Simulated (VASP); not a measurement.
# Lattice of LaB6 across functionals and dispersion corrections

Aim: relax LaB6 at several levels and hold each cell against experiment. The levels: PBE, LDA, r2SCAN and PBE + D3(BJ). The start is a cell from a database of measured crystal structures.

Program: VASP 6.6.1. Level of theory: PBE; plane waves and PAW (La, B), in the first sound run; inputs show where later runs differ. Results are calculated unless marked as measured.

**Measured values to reproduce.**

For LaB6, cubic hexaboride (NIST SRM 660b reference powder, 300 K), “Magnetostriction of AlFe2B2 in High Magnetic Fields” (2020, arxiv:2008.00057) gives, by powder XRD, LeBail fit: lattice constant a (a at zero magnetic field) 4.157 ± 0.0001 Å [LaB6 is also the reference standard used to calibrate the diffraction geometry, so the …].

This is a report of a sequence of runs, with most program output left out.

**1. Set-up**

Before any relaxation, the start is as follows. It takes space group Pm-3m (No. 221, cubic). The conventional cell has a = 4.157 Å, b = 4.157 Å, c = 4.157 Å, α = 90.00°, β = 90.00°, γ = 90.00°. Nearest to La lie 24 B at 3.05 Å. Nearest to B lie 6 B at 1.65 to 2.51 Å and 4 La at 3.05 Å. Farther neighbours are not listed.

Coordinates:

```
La B
1.0
     4.15706    0.00000    0.00000
     0.00000    4.15706    0.00000
     0.00000    0.00000    4.15706
La B
1 6
Direct
  0.00000 0.00000 0.00000
  0.19853 0.50000 0.50000
  0.50000 0.19853 0.50000
  0.80147 0.50000 0.50000
  0.50000 0.80147 0.50000
  0.50000 0.50000 0.19853
  0.50000 0.50000 0.80147
```

**2. Relaxation with PBE**

The start need not lie at this functional's minimum. ISIF = 3 frees volume, shape and positions, and EDIFFG sets the threshold on forces and stress at which the search stops. PBE, the usual starting point, adds the gradient of the density.

File INCAR:

```
SYSTEM = LaB6
PREC = Accurate
ENCUT = 520
EDIFF = 1E-06
NELM = 100
ISMEAR = -1
SIGMA = 0.05
LREAL = .FALSE.
ALGO = Normal
GGA = PE
NBANDS = 21
LASPH = .TRUE.
LORBIT = 11
LWAVE = .FALSE.
LCHARG = .FALSE.
KPAR = 2
IBRION = 2
NSW = 60
ISIF = 3
EDIFFG = -0.01
```

File POSCAR:

```
LaB6
1.0
    4.1570600000      0.0000000000      0.0000000000
    0.0000000000      4.1570600000      0.0000000000
    0.0000000000      0.0000000000      4.1570600000
La B
1 6
Direct
    0.0000000000      0.0000000000      0.0000000000
    0.1985300000      0.5000000000      0.5000000000
    0.5000000000      0.1985300000      0.5000000000
    0.8014700000      0.5000000000      0.5000000000
    0.5000000000      0.8014700000      0.5000000000
    0.5000000000      0.5000000000      0.1985300000
    0.5000000000      0.5000000000      0.8014700000
```

File KPOINTS:

```
Automatic mesh
0
Gamma
7 7 7
0 0 0
```

Potentials, in the order of the species: La and B (PBE family, release 64).

On the command line:

```sh
> mpirun -np 2 vasp_std
```

Elapsed: 28 s, on 2 MPI ranks of Intel Xeon 6975P-C (Granite Rapids), shared host; peak memory 0.38 GiB; 50 s of CPU time.

This run has no spin polarisation. Its electron count is odd, so without a moment it is a metal by construction. The run keeps the 48 symmetry operations of its start, so it cannot find a distortion of lower symmetry.

Step by step:

| step | energy less that of the first step (eV) | largest force (eV/Å) | pressure (GPa) | volume (Å³) |
| --- | --- | --- | --- | --- |
| 1 | 0.0000 | 0.3108 | -0.52 | 71.84 |
| 2 | 0.0155 | 0.6424 | 1.15 | 71.49 |
| 3 | -0.0048 | 0.0000 | -0.02 | 71.73 |

| conventional cell, symmetrised | before | after | change |
| --- | --- | --- | --- |
| a (Å) | 4.157 | 4.155 | -0.1 % |
| b (Å) | 4.157 | 4.155 | -0.1 % |
| c (Å) | 4.157 | 4.155 | -0.1 % |
| volume (Å³/atom) | 10.26 | 10.25 | -0.2 % |

The relaxed structure:

```xyz
7
Lattice="4.1549 0.0000 0.0000 0.0000 4.1549 0.0000 0.0000 0.0000 4.1549" Properties=species:S:1:pos:R:3 pbc="T T T"
La    0.0000    0.0000    0.0000
B     0.8297    2.0774    2.0774
B     2.0774    0.8297    2.0774
B     3.3251    2.0774    2.0774
B     2.0774    3.3251    2.0774
B     2.0774    2.0774    0.8297
B     2.0774    2.0774    3.3251
```

Numbers from this step:

```yaml
electrons: 29
bands: 21
irreducible_k_points: 20
symmetry_operations: 48
free_energy_toten: -49.03 eV
energy_at_zero_smearing: -49.03 eV
fermi_energy: 8.598 eV
pressure: -0.01740 GPa
metallic: yes
scf_cycles_over_all_ionic_steps: 29
```

It ends with forces under 0.001 eV/Å and a pressure of -0.02 GPa. The volume lies -0.2 % from that of the database's start, which holds the thermal and zero-point expansion of its experiment. The conventional cell has a = 4.155 Å.

**3. Relaxation with LDA**

This step: LDA; plane waves and PAW (La, B) (VASP 6.6.1).

LDA, the lowest rung, knows the local density alone.

Changes to INCAR since step 2:

```diff
@@ -9,3 +9,3 @@
 ALGO = Normal
-GGA = PE
+GGA = CA
 NBANDS = 21
```

POSCAR is that of step 2.

KPOINTS is that of step 2.

On the command line:

```sh
> mpirun -np 2 vasp_std
```

Wall time 50 s (2 MPI ranks); peak memory 0.34 GiB; 93 s of CPU time.

The PAW data sets were made with PBE, though LDA sets exist; this is a small mismatch.

Relaxation path:

| step | energy less that of the first step (eV) | largest force (eV/Å) | pressure (GPa) | volume (Å³) |
| --- | --- | --- | --- | --- |
| 1 | 0.0000 | 0.4500 | -7.06 | 71.84 |
| 2 | 0.0310 | 1.2704 | 6.72 | 67.24 |
| 3 | -0.0626 | 0.2572 | -1.21 | 69.70 |
| 4 | -0.0628 | 0.3034 | 1.06 | 68.67 |
| 5 | -0.0686 | 0.0188 | -0.12 | 69.17 |
| 6 | -0.0686 | 0.0132 | -0.15 | 69.18 |
| 7 | -0.0686 | 0.0162 | 0.11 | 69.09 |
| 8 | -0.0686 | 0.0028 | 0.00 | 69.13 |

| conventional cell, symmetrised | before | after | change |
| --- | --- | --- | --- |
| a (Å) | 4.157 | 4.104 | -1.3 % |
| b (Å) | 4.157 | 4.104 | -1.3 % |
| c (Å) | 4.157 | 4.104 | -1.3 % |
| volume (Å³/atom) | 10.26 | 9.88 | -3.8 % |

Final coordinates:

```xyz
7
Lattice="4.1042 0.0000 0.0000 0.0000 4.1042 0.0000 0.0000 0.0000 4.1042" Properties=species:S:1:pos:R:3 pbc="T T T"
La    0.0000    0.0000    0.0000
B     0.8199    2.0521    2.0521
B     2.0521    0.8199    2.0521
B     3.2843    2.0521    2.0521
B     2.0521    3.2843    2.0521
B     2.0521    2.0521    0.8199
B     2.0521    2.0521    3.2843
```

This step gave:

* free energy (TOTEN): -53.6688 eV
* energy at zero smearing: -53.6611 eV
* Fermi energy: 8.675 eV
* pressure: -3.60e-4 GPa
* SCF cycles over all ionic steps: 66

It ends at 9.876 Å³/atom, -3.8 % from the start, with 0.00 GPa left. The conventional cell has a = 4.104 Å.

**4. Relaxation with r2SCAN**

This step: r2SCAN; plane waves and PAW (La, B) (VASP 6.6.1).

r2SCAN adds the kinetic-energy density, costs more than a GGA and is run with LASPH.

Changes to INCAR since step 3:

```diff
@@ -9,5 +9,5 @@
 ALGO = Normal
-GGA = CA
+METAGGA = R2SCAN
+LASPH = .TRUE.
 NBANDS = 21
-LASPH = .TRUE.
 LORBIT = 11
```

POSCAR is that of step 3.

KPOINTS is that of step 3.

On the command line:

```sh
> mpirun -np 2 vasp_std
```

The job ended after 88 s (2 MPI ranks; peak memory 0.39 GiB).

The PAW data sets were made with PBE, which is usual practice but a small mismatch for other functionals.

The steps of the relaxation:

| step | energy less that of the first step (eV) | largest force (eV/Å) | pressure (GPa) | volume (Å³) |
| --- | --- | --- | --- | --- |
| 1 | 0.0000 | 0.3686 | -0.82 | 71.84 |
| 2 | 0.0231 | 0.7857 | 1.58 | 71.29 |
| 3 | -0.0068 | 0.0028 | -0.11 | 71.66 |

| conventional cell, symmetrised | before | after | change |
| --- | --- | --- | --- |
| a (Å) | 4.157 | 4.154 | -0.1 % |
| b (Å) | 4.157 | 4.154 | -0.1 % |
| c (Å) | 4.157 | 4.154 | -0.1 % |
| volume (Å³/atom) | 10.26 | 10.24 | -0.2 % |

The relaxed structure:

```xyz
7
Lattice="4.1536 0.0000 0.0000 0.0000 4.1536 0.0000 0.0000 0.0000 4.1536" Properties=species:S:1:pos:R:3 pbc="T T T"
La    0.0000    0.0000    0.0000
B     0.8304    2.0768    2.0768
B     2.0768    0.8304    2.0768
B     3.3233    2.0768    2.0768
B     2.0768    3.3233    2.0768
B     2.0768    2.0768    0.8304
B     2.0768    2.0768    3.3233
```

It ends at 10.24 Å³/atom, -0.2 % from the start, with -0.11 GPa left. The conventional cell has a = 4.154 Å.

**5. Relaxation with PBE + D3(BJ)**

This step: PBE with D3(BJ); plane waves and PAW (La, B) (VASP 6.6.1).

A dispersion term adds the long-range attraction that semilocal functionals lack. D3 with Becke-Johnson damping keeps a finite attraction at short range.

Changes to INCAR since step 4:

```diff
@@ -9,5 +9,6 @@
 ALGO = Normal
-METAGGA = R2SCAN
+GGA = PE
+IVDW = 12
+NBANDS = 21
 LASPH = .TRUE.
-NBANDS = 21
 LORBIT = 11
```

POSCAR is that of step 4.

KPOINTS is that of step 4.

On the command line:

```sh
> mpirun -np 2 vasp_std
```

Wall time 52 s (2 MPI ranks); peak memory 0.39 GiB.

Dispersion corrections of this kind ignore metallic screening and tend to overbind metals.

Step by step:

| step | energy less that of the first step (eV) | largest force (eV/Å) | pressure (GPa) | volume (Å³) |
| --- | --- | --- | --- | --- |
| 1 | 0.0000 | 0.3084 | -4.47 | 71.84 |
| 2 | 0.0139 | 0.8357 | 3.93 | 68.90 |
| 3 | -0.0254 | 0.1772 | -0.91 | 70.50 |
| 4 | -0.0253 | 0.1950 | 0.86 | 69.71 |
| 5 | -0.0282 | 0.0049 | -0.04 | 70.11 |

| conventional cell, symmetrised | before | after | change |
| --- | --- | --- | --- |
| a (Å) | 4.157 | 4.123 | -0.8 % |
| b (Å) | 4.157 | 4.123 | -0.8 % |
| c (Å) | 4.157 | 4.123 | -0.8 % |
| volume (Å³/atom) | 10.26 | 10.02 | -2.4 % |

Final coordinates:

```
La B
1.0
     4.12339    0.00000    0.00000
     0.00000    4.12339    0.00000
     0.00000    0.00000    4.12339
La B
1 6
Cartesian
  0.0000 0.0000 0.0000
  0.8221 2.0617 2.0617
  2.0617 0.8221 2.0617
  3.3013 2.0617 2.0617
  2.0617 3.3013 2.0617
  2.0617 2.0617 0.8221
  2.0617 2.0617 3.3013
```

It ends at 10.02 Å³/atom, -2.4 % from the start, with -0.04 GPa left. The conventional cell has a = 4.123 Å. Against plain PBE, the dispersion term moves a by -0.8 %.

**6. The cells as a table**

This step: relaxed cells at several levels; plane waves and PAW (VASP 6.6.1).

Derived from the runs above.

Lengths are those of the conventional cell; cost is the wall time of each run, as given at its step, times its ranks, without the set-up around it. Results by level, by row:

| level | volume (Å³/atom) | change from the start (%) | a (Å) | cost (core minutes) |
| --- | --- | --- | --- | --- |
| PBE | 10.25 | -0.2 | 4.155 | 0.933 |
| LDA | 9.88 | -3.8 | 4.104 | 1.67 |
| r2SCAN | 10.24 | -0.2 | 4.154 | 2.93 |
| PBE + D3(BJ) | 10.02 | -2.4 | 4.123 | 1.73 |

**7. Summary of results**

```
volume, PBE          : 10.25 Å³/atom
volume, LDA          : 9.876 Å³/atom
volume, r2SCAN       : 10.24 Å³/atom
volume, PBE + D3(BJ) : 10.02 Å³/atom
```

In words: For LaB6 the levels give volumes between 9.876 Å³/atom (LDA) and 10.25 Å³/atom (PBE), a spread of 3.8 %, while the cost of the finished runs spans a factor of 3.1. Within 1 % of experiment on every length: PBE, r2SCAN and PBE + D3(BJ). The nearest, PBE, is among the cheap ones. Thermal and zero-point expansion, often some tenths of a per cent in length, bear on this order: with the measured lengths lowered by an assumed 0.4 % the nearest becomes r2SCAN. The costs hold the number of ionic steps as well as the price of the functional. Adding D3(BJ) to PBE changes the volume by -2.3 % (a by -0.8 %). Pairwise corrections of the D and TS kind ignore the screening in a metal, so they may overbind here. Within 0.02 Å all end in space group Pm-3m; the runs can't lower the symmetry of the start. Each is a single relaxation on the plane waves of the start cell, so larger changes of volume carry a basis-set error that was not tested here.

Calculation against experiment:

| quantity | measured | PBE | LDA | r2SCAN | PBE + D3(BJ) |
| --- | --- | --- | --- | --- | --- |
| lattice constant a (Å) | 4.157 | 4.155 (-0.1 %) | 4.104 (-1.3 %) | 4.154 (-0.1 %) | 4.123 (-0.8 %) |

Measured values from arxiv:2008.00057 (2020).

Verdict: For the lattice constant a, of the levels listed nearest comes PBE (-0.1 %, good agreement) and farthest LDA (-1.3 %, fair agreement). The grades are ours: good and fair within 0.7 and 1.5 % for the lattice constant a. Zero-point motion and thermal expansion (measured at up to 300 K) are not in the computed lattice constants.

[Lines on the potential files, build, host, timing and source positions are cut from VASP's logs without a mark.]

[Logs are printed without paths, hosts, clocks, repeated set-up lines and the standing remarks that a program may print on its own settings, such as how far it seeks lower states.]

[Hosts, paths, dates, database ids (printed as entryN), source tags and the programs' standing remarks are cut or masked in the printed files.]

[A measured line is paired with the nearest computed mode of its activity, which favours agreement.]

[In band tables of VASP the shares of atoms and orbitals are scaled to a sum of 1 inside the atoms' spheres.]
